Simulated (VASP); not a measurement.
**LaBi: structure and properties in VASP**

What structure and properties does LDA give LaBi, and how near are they to the measured ones? The steps: relaxing cell and atoms (LDA), second relaxation, density, ELF and potential (LDA), bands along the symmetry lines (LDA), density of states (LDA), bands along the symmetry lines (LDA + SOC), zone-centre phonons (LDA), volume scan with LDA and fit for LDA. The start is a cell from a database of measured crystal structures.

Calculated with VASP 6.6.1; LDA; plane waves and PAW (La, Bi_d), in the first sound run; inputs show where later runs differ.

Experimental background.

“Tuning the electronic and the crystalline structure of LaBi by pressure” (2016, arxiv:1607.03560) reports for LaBi, rock salt (B1), by high-pressure synchrotron XRD (powder from In-flux crystals, neon medium): bulk modulus (Birch-Murnaghan fit, reference pressure 0) 52 ± 1 GPa [Birch-Murnaghan fit with P0 and V0 held fixed].

This is a report of a sequence of runs, with most program output left out.

The database entry behind the starting cell differs from later determinations by our own check (about 0.2 % short), so it need not match the best structure at ambient conditions.

## 1. The structure

Before any relaxation, the start is as follows. Symmetry: Fm-3m, No. 225, cubic system. The conventional cell has a = 6.565 Å, b = 6.565 Å, c = 6.565 Å, α = 90.00°, β = 90.00°, γ = 90.00°. Nearest to La lie 6 Bi at 3.28 Å. Bi has 6 La at 3.28 Å nearest. Farther neighbours are not listed.

## 2. Relaxing cell and atoms (LDA)

The start need not lie at this functional's minimum. ISIF = 3 frees volume, shape and positions, and EDIFFG sets the threshold on forces and stress at which the search stops. LDA, the lowest rung, knows the local density alone.

Contents of INCAR:

```
SYSTEM = LaBi
PREC = Accurate
ENCUT = 400
EDIFF = 1E-06
NELM = 100
ISMEAR = 1
SIGMA = 0.2
LREAL = .FALSE.
ALGO = Normal
GGA = CA
NBANDS = 19
LASPH = .TRUE.
LORBIT = 11
LWAVE = .FALSE.
LCHARG = .FALSE.
KPAR = 2
IBRION = 2
NSW = 60
ISIF = 3
EDIFFG = -0.01
```

Contents of POSCAR:

```
LaBi
1.0
    0.0000000000      3.2825000000      3.2825000000
    3.2825000000      0.0000000000      3.2825000000
    3.2825000000      3.2825000000      0.0000000000
La Bi
1 1
Direct
    0.0000000000      0.0000000000      0.0000000000
    0.5000000000      0.5000000000      0.5000000000
```

Contents of KPOINTS:

```
Automatic mesh
0
Gamma
5 5 5
0 0 0
```

PAW data sets: La and Bi_d (LDA family, release 64).

The run is started by

```bash
> mpirun -np 2 vasp_std
```

Elapsed: 7.6 s, on 2 MPI ranks of AMD EPYC 9R45, shared host; peak memory 0.27 GiB.

The k-mesh is coarse for a metal. The run keeps the 48 symmetry operations of its start, so it cannot find a distortion of lower symmetry.

Step by step:

| step | energy less that of the first step (eV) | largest force (eV/Å) | pressure (GPa) | volume (Å³) |
| --- | --- | --- | --- | --- |
| 1 | 0.0000 | 0.0000 | -1.47 | 70.74 |
| 2 | -0.0041 | 0.0000 | 1.17 | 67.47 |
| 3 | -0.0089 | 0.0000 | -0.02 | 68.83 |

| conventional cell, symmetrised | before | after | change |
| --- | --- | --- | --- |
| a (Å) | 6.565 | 6.505 | -0.9 % |
| b (Å) | 6.565 | 6.505 | -0.9 % |
| c (Å) | 6.565 | 6.505 | -0.9 % |
| volume (Å³/atom) | 35.37 | 34.41 | -2.7 % |

Final coordinates:

```xyz
2
Lattice="0.0000 3.2527 3.2527 3.2527 0.0000 3.2527 3.2527 3.2527 0.0000" Properties=species:S:1:pos:R:3 pbc="T T T"
La    0.0000    0.0000    0.0000
Bi    3.2527    3.2527    3.2527
```

Numbers from this step:

```
electrons                       : 26
bands                           : 19
irreducible k-points            : 10
symmetry operations             : 48
free energy (TOTEN)             : -12.28 eV
energy at zero smearing         : -12.28 eV
Fermi energy                    : 6.851 eV
pressure                        : -0.01823 GPa
metallic                        : yes
SCF cycles over all ionic steps : 30
```

It ends with forces that vanish by symmetry and a pressure of -0.02 GPa. The volume lies -2.7 % from that of the database's start, which holds the thermal and zero-point expansion of its experiment.

## 3. Second relaxation

The basis stayed that of the start cell while the cell moved. A rerun from the cell reached resets it; the error of the finite cutoff stays.

INCAR is that of step 2.

Contents of POSCAR:

```
LaBi
1.0
    0.0000000000      3.2526965956      3.2526965956
    3.2526965956      0.0000000000      3.2526965956
    3.2526965956      3.2526965956      0.0000000000
La Bi
1 1
Direct
    0.0000000000      0.0000000000      0.0000000000
    0.5000000000      0.5000000000      0.5000000000
```

KPOINTS is that of step 2.

The run is started by

```bash
> mpirun -np 2 vasp_std
```

Elapsed: 3.2 s, on 2 MPI ranks; peak memory 0.25 GiB.

Little changed from the start: no atom moved by 0.005 Å and no cell edge by 0.1 %.

Numbers from this step:

| Quantity | Value |
| --- | --- |
| energy at zero smearing | -12.27 eV |
| pressure | -0.02648 GPa |
| SCF cycles over all ionic steps | 12 |

It ends with forces that vanish by symmetry and a pressure of -0.03 GPa. The volume moved by under 0.01 %: the run met its threshold at the first step.

## 4. Density, ELF and potential (LDA)

The relaxed cell gets a fresh self-consistent run, on a basis set for its own volume, to fix the density and to check the remaining stress.

Changes to INCAR since step 3:

```diff
@@ -14,7 +14,5 @@
 LWAVE = .FALSE.
-LCHARG = .FALSE.
-KPAR = 2
-IBRION = 2
-NSW = 60
-ISIF = 3
-EDIFFG = -0.01
+LCHARG = .TRUE.
+ISIF = 2
+LELF = .TRUE.
+LVHAR = .TRUE.
```

POSCAR is that of step 3.

KPOINTS is that of step 3.

The run is started by

```bash
> mpirun -np 2 vasp_std
```

Run time: 3.4 s. Hardware: 2 MPI ranks; peak memory 0.22 GiB; 5.6 s of CPU time.

This step gave:

```yaml
scf_cycles: 11
bands: 20
pressure: -0.03690 GPa
```

Valence electrons inside each PAW sphere by angular momentum. Sphere charges, by row:

| atom | s (e) | p (e) | d (e) | f (e) | tot (e) |
| --- | --- | --- | --- | --- | --- |
| La1 | 2.03 | 5.636 | 0.72 | 0.137 | 8.523 |
| Bi2 | 1.442 | 1.753 | 9.879 | 0 | 13.07 |

Electrostatic potential energy in the ac plane of the conventional cell at fractional y = 0.000, with atoms of La and Bi within 0.2 Å of it. With pseudopotentials it is smooth inside the atoms' cores, unlike the true potential.

Values in eV, 10 rows by 16 columns, each cell a mean:
```
 -93  -64  -20   -4    0   -6  -45  -82  -89  -63  -17   -1   -2  -11  -45  -86
 -20  -12   -4    1    2    1   -4  -14  -17   -8    0    2    2   -2   -8  -17
  -2    0    2    3    3    2    0   -2   -2   -1    1    3    3    2    0   -1
 -33  -19   -2    1    1   -4  -15  -30  -35  -21   -7   -1    2    0  -11  -29
 -99  -74  -22   -2   -2  -13  -54  -98 -104  -76  -24   -5   -1   -9  -54  -93
 -89  -63  -17   -1   -2  -11  -45  -86  -93  -64  -20   -4    0   -6  -45  -82
 -17   -8    0    2    2   -2   -8  -17  -20  -12   -4    1    2    1   -4  -14
  -2   -1    1    3    3    2    0   -1   -2    0    2    3    3    2    0   -2
 -35  -21   -7   -1    2    0  -11  -29  -33  -19   -2    1    1   -4  -15  -30
-104  -76  -24   -5   -1   -9  -54  -93  -99  -74  -22   -2   -2  -13  -54  -98
```
Columns run along a (6.5 Å; values clipped at the 3rd and 97th percentile), rows up along c (6.5 Å), edges of the conventional cell, whose origin can differ from the input's. Atoms in or near the plane, at fractional coordinates: La at (0.00, 0.00), La at (0.50, 0.50), Bi at (0.50, 0.00), Bi at (0.00, 0.50).

ELF in the ac plane of the conventional cell at fractional y = 0.000, with atoms of La and Bi within 0.2 Å of it. It is the smooth field of the valence electrons, not physical close to the nuclei.

Values, 10 rows by 16 columns, each cell a mean:
```
0.70 0.83 0.68 0.27 0.39 0.52 0.50 0.33 0.30 0.43 0.54 0.47 0.25 0.50 0.82 0.75
0.63 0.50 0.22 0.12 0.33 0.51 0.52 0.53 0.53 0.52 0.52 0.43 0.16 0.15 0.40 0.59
0.36 0.35 0.32 0.25 0.18 0.20 0.25 0.31 0.32 0.28 0.22 0.18 0.20 0.29 0.34 0.36
0.52 0.53 0.53 0.46 0.18 0.21 0.55 0.73 0.76 0.65 0.34 0.14 0.35 0.52 0.53 0.53
0.30 0.37 0.55 0.47 0.27 0.56 0.84 0.69 0.59 0.81 0.73 0.31 0.39 0.52 0.48 0.27
0.30 0.43 0.54 0.47 0.25 0.50 0.82 0.75 0.70 0.83 0.68 0.27 0.39 0.52 0.50 0.33
0.53 0.52 0.52 0.43 0.16 0.15 0.40 0.59 0.63 0.50 0.22 0.12 0.33 0.51 0.52 0.53
0.32 0.28 0.22 0.18 0.20 0.29 0.34 0.36 0.36 0.35 0.32 0.25 0.18 0.20 0.25 0.31
0.76 0.65 0.34 0.14 0.35 0.52 0.53 0.53 0.52 0.53 0.53 0.46 0.18 0.21 0.55 0.73
0.59 0.81 0.73 0.31 0.39 0.52 0.48 0.27 0.30 0.37 0.55 0.47 0.27 0.56 0.84 0.69
```
Columns run along a (6.5 Å), rows up along c (6.5 Å), edges of the conventional cell, whose origin can differ from the input's. Atoms in or near the plane, at fractional coordinates: La at (0.00, 0.00), La at (0.50, 0.50), Bi at (0.50, 0.00), Bi at (0.00, 0.50).

Valence density in the ac plane of the conventional cell at fractional y = 0.000, with atoms of La and Bi within 0.2 Å of it. It is the smooth field of the valence electrons, not physical close to the nuclei.

Values in units of 1e0 e/Å³, 10 rows by 16 columns, each cell a mean:
```
1.3 1.5 0.7 0.2 0.2 0.4 1.8 4.8 5.7 2.9 0.7 0.3 0.2 0.5 1.3 1.4
0.7 0.5 0.2 0.1 0.1 0.2 0.4 0.7 0.7 0.5 0.2 0.1 0.1 0.1 0.4 0.7
0.2 0.2 0.1 0.1 0.1 0.1 0.1 0.2 0.2 0.2 0.1 0.1 0.1 0.1 0.2 0.2
1.3 0.8 0.3 0.2 0.1 0.2 0.6 1.0 1.1 0.8 0.3 0.1 0.1 0.2 0.6 1.2
7.4 3.7 0.9 0.3 0.2 0.5 1.4 1.2 0.9 1.6 0.9 0.3 0.2 0.5 2.2 6.1
5.7 2.9 0.7 0.3 0.2 0.5 1.3 1.4 1.3 1.5 0.7 0.2 0.2 0.4 1.8 4.8
0.7 0.5 0.2 0.1 0.1 0.1 0.4 0.7 0.7 0.5 0.2 0.1 0.1 0.2 0.4 0.7
0.2 0.2 0.1 0.1 0.1 0.1 0.2 0.2 0.2 0.2 0.1 0.1 0.1 0.1 0.1 0.2
1.1 0.8 0.3 0.1 0.1 0.2 0.6 1.2 1.3 0.8 0.3 0.2 0.1 0.2 0.6 1.0
0.9 1.6 0.9 0.3 0.2 0.5 2.2 6.1 7.4 3.7 0.9 0.3 0.2 0.5 1.4 1.2
```
Columns run along a (6.5 Å), rows up along c (6.5 Å), edges of the conventional cell, whose origin can differ from the input's. Atoms in or near the plane, at fractional coordinates: La at (0.00, 0.00), La at (0.50, 0.50), Bi at (0.50, 0.00), Bi at (0.00, 0.50).

In this run the pressure is -0.04 GPa, small enough to go on.

## 5. Bands along the symmetry lines (LDA)

The mesh alone shows little of the dispersion and can miss band extrema, so KPOINTS_OPT adds a path through the symmetry points after the self-consistent cycle.

Contents of INCAR:

```
SYSTEM = LaBi
PREC = Accurate
ENCUT = 400
EDIFF = 1E-06
NELM = 100
ISMEAR = 1
SIGMA = 0.2
LREAL = .FALSE.
ALGO = Normal
GGA = CA
NBANDS = 25
LASPH = .TRUE.
LORBIT = 11
LWAVE = .FALSE.
LCHARG = .FALSE.
KPAR = 2
```

POSCAR is that of step 4.

KPOINTS is that of step 4.

Contents of KPOINTS_OPT:

```
Line mode
16
Line-mode
Reciprocal
  0.00000000   0.00000000   0.00000000 GAMMA
  0.50000000   0.00000000   0.50000000 X

  0.50000000   0.00000000   0.50000000 X
  0.50000000   0.25000000   0.75000000 W

  0.50000000   0.25000000   0.75000000 W
  0.37500000   0.37500000   0.75000000 K

  0.37500000   0.37500000   0.75000000 K
  0.00000000   0.00000000   0.00000000 GAMMA

  0.00000000   0.00000000   0.00000000 GAMMA
  0.50000000   0.50000000   0.50000000 L

  0.50000000   0.50000000   0.50000000 L
  0.62500000   0.25000000   0.62500000 U

  0.62500000   0.25000000   0.62500000 U
  0.50000000   0.25000000   0.75000000 W

  0.50000000   0.25000000   0.75000000 W
  0.50000000   0.50000000   0.50000000 L

  0.50000000   0.50000000   0.50000000 L
  0.37500000   0.37500000   0.75000000 K

  0.62500000   0.25000000   0.62500000 U
  0.50000000   0.00000000   0.50000000 X
```

The run is started by

```bash
> mpirun -np 2 vasp_std
```

The job ended after 29 s (2 MPI ranks; peak memory 0.33 GiB).

Spin-orbit coupling is off here; with elements this heavy it splits and shifts levels by tenths of an eV or more.

Numbers from this step:

```
bands    : 25
pressure : -0.04198 GPa
```

Electronic bands along the path, in eV, zero at the Fermi level; # counts the bands kept:

| point | #1 | #2 | #3 | #4 | #5 | #6 | #7 |
| --- | --- | --- | --- | --- | --- | --- | --- |
| Γ | 0.39 | 0.39 | 0.39 | 1.36 | 1.36 | 1.36 | 1.86 |
| 0.47 of the way | -2.00 | -0.16 | -0.16 | 0.47 | 2.00 | 2.00 | 2.07 |
| X | -1.42 | -0.16 | -0.11 | -0.11 | 2.03 | 2.07 | 2.11 |
| 0.47 of the way | -1.42 | -0.92 | -0.86 | 0.82 | 2.00 | 2.06 | 2.10 |
| W | -1.68 | -1.30 | -1.30 | 1.71 | 1.71 | 2.08 | 2.08 |
| 0.47 of the way | -1.73 | -1.38 | -1.09 | 1.39 | 1.90 | 2.06 | 2.09 |
| K | -1.78 | -1.40 | -0.87 | 1.09 | 2.00 | 2.02 | 2.10 |
| 0.53 of the way | -2.11 | -1.12 | -0.71 | 1.60 | 1.68 | 1.99 | 2.10 |
| Γ | 0.39 | 0.39 | 0.39 | 1.36 | 1.36 | 1.36 | 1.86 |
| 0.53 of the way | -2.03 | -0.94 | -0.94 | 1.44 | 1.83 | 1.83 | 2.17 |
| L | -3.23 | -1.55 | -1.55 | 1.80 | 2.00 | 2.00 | 2.18 |
| 0.47 of the way | -2.81 | -1.45 | -1.37 | 1.71 | 1.94 | 1.99 | 2.14 |
| U | -1.78 | -1.40 | -0.87 | 1.09 | 2.00 | 2.02 | 2.10 |
| 0.47 of the way | -1.74 | -1.38 | -1.05 | 1.33 | 1.92 | 2.06 | 2.09 |
| W | -1.68 | -1.30 | -1.30 | 1.71 | 1.71 | 2.08 | 2.08 |
| 0.53 of the way | -2.69 | -1.41 | -1.33 | 1.74 | 1.86 | 2.02 | 2.13 |
| L | -3.23 | -1.55 | -1.55 | 1.80 | 2.00 | 2.00 | 2.18 |
| 0.53 of the way | -2.69 | -1.43 | -1.31 | 1.67 | 1.94 | 1.99 | 2.14 |
| K | -1.78 | -1.40 | -0.87 | 1.09 | 2.00 | 2.02 | 2.10 |
| jump to U | -1.78 | -1.40 | -0.87 | 1.09 | 2.00 | 2.02 | 2.10 |
| 0.47 of the way | -1.42 | -0.97 | -0.40 | 0.50 | 2.02 | 2.05 | 2.11 |
| X | -1.42 | -0.16 | -0.11 | -0.11 | 2.03 | 2.07 | 2.11 |

Of the projections kept (La, Bi), the largest for each band there; the rest of the weight can lie on other orbitals:

| point | #1 | #2 | #3 | #4 | #5 | #6 | #7 |
| --- | --- | --- | --- | --- | --- | --- | --- |
| Γ | Bi 0.54 | Bi 0.54 | Bi 0.54 | La 0.93 | La 0.93 | La 0.93 | La 1.00 |
| X | Bi 0.75 | La 0.90 | Bi 0.69 | Bi 0.69 | La 1.00 | La 0.99 | La 1.00 |
| W | Bi 0.66 | Bi 0.66 | Bi 0.66 | La 0.94 | La 0.94 | La 1.00 | La 1.00 |
| K | Bi 0.65 | Bi 0.70 | Bi 0.64 | La 0.85 | La 1.00 | La 0.99 | La 1.00 |
| Γ | Bi 0.54 | Bi 0.54 | Bi 0.54 | La 0.92 | La 0.92 | La 0.92 | La 1.00 |
| L | Bi 0.68 | Bi 0.59 | Bi 0.59 | La 0.98 | La 0.99 | La 0.99 | La 1.00 |

There is no gap at this level.

## 6. Density of states (LDA)

Here the states are counted by energy and projected on the atoms. The mesh is finer than in the run before.

Changes to INCAR since step 5:

```diff
@@ -5,3 +5,3 @@
 NELM = 100
-ISMEAR = 1
+ISMEAR = -5
 SIGMA = 0.2
@@ -16 +16,2 @@
 KPAR = 2
+NEDOS = 2001
```

POSCAR is that of step 5.

Contents of KPOINTS:

```
Automatic mesh
0
Gamma
8 8 8
0 0 0
```

The run is started by

```bash
> mpirun -np 2 vasp_std
```

It took 8 s on 2 MPI ranks; peak memory 0.3 GiB; 14 s of CPU time.

With tetrahedra the forces and stress of a metal are not exact derivatives of the energy.

This step gave:

```yaml
scf_cycles: 12
irreducible_k_points: 29
free_energy_toten: -12.29 eV
fermi_energy: 6.988 eV
pressure: -0.03050 GPa
dos_at_the_fermi_level: 0.1576 states/eV/cell
```

The density of states has structure finer than the step of the table below, so its rows give means over 0.5 eV, whole bins alone (the curve runs from -12.0 to 2.01 eV). Peaks (eV: height): total -1.50: 7.54; Bi p -2.56: 0.521, -1.50: 2.22; La d -1.50: 1.04, 1.57: 0.547, 1.75: 0.629; Bi s -9.77: 3.33.

States under -12.0 eV and over 2.0 eV are left out. Density of states against energy, zero at the Fermi level; means over each step; values in states/eV/cell:

| energy (eV) | total | La f | Bi p | La d | Bi s |
| --- | --- | --- | --- | --- | --- |
| -11.0 | 0 | 0 | 0 | 0 | 0 |
| -10.5 | 0.110 | 0 | 7.3e-5 | 4.6e-5 | 0.0721 |
| -10.0 | 2.35 | 0.00342 | 0.00118 | 0.0296 | 1.63 |
| -9.5 | 1.54 | 0.00386 | 6.6e-4 | 0.0140 | 1.08 |
| -9.0 | 0 | 0 | 0 | 0 | 0 |
| -8.5 | 0 | 0 | 0 | 0 | 0 |
| -8.0 | 0 | 0 | 0 | 0 | 0 |
| -7.5 | 0 | 0 | 0 | 0 | 0 |
| -7.0 | 0 | 0 | 0 | 0 | 0 |
| -6.5 | 0 | 0 | 0 | 0 | 0 |
| -6.0 | 0 | 0 | 0 | 0 | 0 |
| -5.5 | 0 | 0 | 0 | 0 | 0 |
| -5.0 | 0 | 0 | 0 | 0 | 0 |
| -4.5 | 0 | 0 | 0 | 0 | 0 |
| -4.0 | 0 | 0 | 0 | 0 | 0 |
| -3.5 | 0.0124 | 0 | 0.00299 | 7.5e-4 | 3.0e-5 |
| -3.0 | 0.648 | 0.00258 | 0.161 | 0.0418 | 0.00312 |
| -2.5 | 1.75 | 0.0132 | 0.462 | 0.124 | 0.0115 |
| -2.0 | 1.23 | 0.0133 | 0.341 | 0.0830 | 0.00799 |
| -1.5 | 4.21 | 0.0503 | 1.26 | 0.603 | 0.00623 |
| -1.0 | 2.90 | 0.0971 | 0.866 | 0.395 | 0.00431 |
| -0.5 | 1.12 | 0.0850 | 0.349 | 0.125 | 0.00106 |
| 0.0 | 0.211 | 0.0270 | 0.0496 | 0.0308 | 1.8e-4 |
| 0.5 | 0.490 | 0.0755 | 0.0376 | 0.114 | 7.2e-4 |
| 1.0 | 1.43 | 0.437 | 0.0719 | 0.291 | 0.00320 |
| 1.5 | 3.52 | 1.96 | 0.0669 | 0.472 | 0.00466 |

The finer mesh and the other smearing move the Fermi level by +0.14 eV from the 5×5×5 run, one measure of the sampling error in the zero of the bands above. Of the states within 0.3 eV of the Fermi level, the largest shares in the PAW spheres are Bi p 24 %, La d 15 % and La f 12 %. The rest lies in smaller channels or between the spheres.

## 7. Bands along the symmetry lines (LDA + SOC)

This step: LDA, spin-orbit coupling; plane waves and PAW (La, Bi_d) (VASP 6.6.1).

Levels along the symmetry lines show where the bands peak and cross; KPOINTS_OPT computes them in the converged potential. Spin-orbit coupling needs spinors and the noncollinear program, where each band holds one electron.

Contents of INCAR:

```
SYSTEM = LaBi
PREC = Accurate
ENCUT = 400
EDIFF = 1E-06
NELM = 100
ISMEAR = 1
SIGMA = 0.2
LREAL = .FALSE.
ALGO = Normal
GGA = CA
LNONCOLLINEAR = .TRUE.
MAGMOM = 0 0 0 0 0 0
NBANDS = 38
GGA_COMPAT = .FALSE.
LASPH = .TRUE.
LSORBIT = .TRUE.
LMAXMIX = 6
LORBIT = 11
LWAVE = .FALSE.
LCHARG = .FALSE.
KPAR = 2
```

POSCAR is that of step 6.

Contents of KPOINTS:

```
Automatic mesh
0
Gamma
4 4 4
0 0 0
```

KPOINTS_OPT is that of step 5.

The run is started by

```bash
> mpirun -np 2 vasp_ncl
```

Run time: 2.4 min. Hardware: 2 MPI ranks; peak memory 0.49 GiB.

This step gave:

- SCF cycles: 13
- bands: 38
- irreducible k-points: 8
- free energy (TOTEN): -13.37 eV
- energy at zero smearing: -13.37 eV
- Fermi energy: 7.192 eV
- pressure: -0.3122 GPa

On-site spin-orbit energy by atom:

| atom | on-site spin-orbit energy (eV) |
| --- | --- |
| La1 | -0.64 |
| Bi2 | -1.65 |

Electronic bands along the path, in eV, zero at the Fermi level; # counts the bands kept:

| point | #3 | #4 | #5 | #6 | #7 | #8 | #9 | #10 |
| --- | --- | --- | --- | --- | --- | --- | --- | --- |
| Γ | 0.44 | 0.44 | 0.44 | 0.44 | 0.97 | 0.97 | 0.97 | 0.97 |
| 0.47 of the way | -0.90 | -0.90 | -0.10 | -0.10 | 0.13 | 0.13 | 1.55 | 1.55 |
| X | -0.88 | -0.88 | -0.50 | -0.50 | 0.04 | 0.04 | 1.59 | 1.59 |
| 0.47 of the way | -1.34 | -1.34 | -0.91 | -0.91 | 0.50 | 0.50 | 1.57 | 1.57 |
| W | -1.49 | -1.49 | -1.45 | -1.45 | 1.31 | 1.31 | 1.36 | 1.36 |
| 0.47 of the way | -1.61 | -1.61 | -1.25 | -1.25 | 1.03 | 1.03 | 1.50 | 1.50 |
| K | -1.67 | -1.67 | -1.06 | -1.06 | 0.75 | 0.75 | 1.57 | 1.57 |
| 0.53 of the way | -1.52 | -1.52 | -0.89 | -0.89 | 1.23 | 1.23 | 1.32 | 1.32 |
| Γ | 0.44 | 0.44 | 0.44 | 0.44 | 0.97 | 0.97 | 0.97 | 0.97 |
| 0.53 of the way | -1.49 | -1.49 | -0.94 | -0.94 | 1.08 | 1.08 | 1.44 | 1.44 |
| L | -2.21 | -2.21 | -1.57 | -1.57 | 1.42 | 1.42 | 1.58 | 1.58 |
| 0.47 of the way | -2.03 | -2.03 | -1.43 | -1.43 | 1.35 | 1.35 | 1.54 | 1.54 |
| U | -1.67 | -1.67 | -1.06 | -1.06 | 0.75 | 0.75 | 1.57 | 1.57 |
| 0.47 of the way | -1.62 | -1.62 | -1.21 | -1.21 | 0.98 | 0.98 | 1.51 | 1.51 |
| W | -1.49 | -1.49 | -1.45 | -1.45 | 1.31 | 1.31 | 1.36 | 1.36 |
| 0.53 of the way | -1.98 | -1.98 | -1.40 | -1.40 | 1.37 | 1.37 | 1.48 | 1.48 |
| L | -2.21 | -2.21 | -1.57 | -1.57 | 1.42 | 1.42 | 1.58 | 1.58 |
| 0.53 of the way | -1.98 | -1.98 | -1.39 | -1.39 | 1.30 | 1.30 | 1.54 | 1.54 |
| K | -1.67 | -1.67 | -1.06 | -1.06 | 0.75 | 0.75 | 1.57 | 1.57 |
| jump to U | -1.67 | -1.67 | -1.06 | -1.06 | 0.75 | 0.75 | 1.57 | 1.57 |
| 0.47 of the way | -1.32 | -1.32 | -0.61 | -0.61 | 0.22 | 0.22 | 1.59 | 1.59 |
| X | -0.88 | -0.88 | -0.50 | -0.50 | 0.04 | 0.04 | 1.59 | 1.59 |

Of the projections kept (La, Bi), the largest for each band there; the rest of the weight can lie on other orbitals:

| point | #3 | #4 | #5 | #6 | #7 | #8 | #9 | #10 |
| --- | --- | --- | --- | --- | --- | --- | --- | --- |
| Γ | La 0.60 | La 0.60 | La 0.60 | La 0.60 | La 0.93 | La 0.93 | La 0.93 | La 0.93 |
| X | Bi 0.75 | Bi 0.75 | La 0.90 | La 0.90 | Bi 0.57 | Bi 0.57 | La 1.00 | La 1.00 |
| W | Bi 0.61 | Bi 0.61 | Bi 0.63 | Bi 0.63 | La 0.94 | La 0.94 | La 0.95 | La 0.95 |
| K | Bi 0.65 | Bi 0.65 | Bi 0.60 | Bi 0.60 | La 0.86 | La 0.86 | La 0.99 | La 0.99 |
| Γ | La 0.60 | La 0.60 | La 0.60 | La 0.60 | La 0.93 | La 0.93 | La 0.93 | La 0.93 |
| L | Bi 0.62 | Bi 0.62 | Bi 0.54 | Bi 0.54 | La 0.99 | La 0.99 | La 1.00 | La 1.00 |

At these settings, which differ from those of the relaxation, the cell is under a tension of 0.3 GPa.

## 8. Zone-centre phonons (LDA)

This step: LDA; plane waves and PAW (La, Bi_d) (VASP 6.6.1).

Zone-centre modes test whether the atoms sit at a minimum within this cell. IBRION = 8 takes the force constants from linear response, which needs tightly converged orbitals.

Contents of INCAR:

```
SYSTEM = LaBi
PREC = Accurate
ENCUT = 400
EDIFF = 1E-08
NELM = 100
ISMEAR = 1
SIGMA = 0.2
LREAL = .FALSE.
ALGO = Normal
GGA = CA
NBANDS = 19
LASPH = .TRUE.
LORBIT = 11
LWAVE = .FALSE.
LCHARG = .FALSE.
KPAR = 2
IBRION = 8
ISIF = 2
```

POSCAR is that of step 7.

Contents of KPOINTS:

```
Automatic mesh
0
Gamma
10 10 10
0 0 0
```

The run is started by

```bash
> mpirun -np 2 vasp_std
```

Run time: 2.4 min. Hardware: 2 MPI ranks; peak memory 0.7 GiB; 4.4 min of CPU time.

Energies printed during the response cycles are not total energies of the cell.

This step gave:

```yaml
bands: 19
irreducible_k_points: 47
pressure_of_the_cell: -0.08713 GPa
largest_force_of_the_cell: 0 eV/Å
fermi_energy: 6.995 eV
```

Modes at Γ, with each element's share of the kinetic energy:

| mode | frequency (cm⁻¹) | symmetry | La % | Bi % |
| --- | --- | --- | --- | --- |
| 1 | -0.6 | acoustic | 39 | 61 |
| 2 | -0.6 | acoustic | 39 | 61 |
| 3 | -0.6 | acoustic | 39 | 61 |
| 4 | 113.6 | T1u | 61 | 39 |
| 5 | 113.6 | T1u | 61 | 39 |
| 6 | 113.6 | T1u | 61 | 39 |

Displacements in mode 5 (113.6 cm⁻¹), the largest set to 1:
```
La1  0.00  0.00  1.00
Bi2  0.00  0.00 -0.66
```

The three acoustic modes lie within 0.6 cm⁻¹ of zero, and all others are real. By the characters of their eigenvectors the optical modes sort into (cm⁻¹) infrared active: T1u 114.

[end of part 1 of 2]

[Lines on the potential files, build, host, timing and source positions are cut from VASP's logs without a mark.]

[Logs are printed without paths, hosts, clocks, repeated set-up lines and the standing remarks that a program may print on its own settings, such as how far it seeks lower states.]

[Hosts, paths, dates, database ids (printed as entryN), source tags and the programs' standing remarks are cut or masked in the printed files.]

[A measured line is paired with the nearest computed mode of its activity, which favours agreement.]

[In band tables of VASP the shares of atoms and orbitals are scaled to a sum of 1 inside the atoms' spheres.]
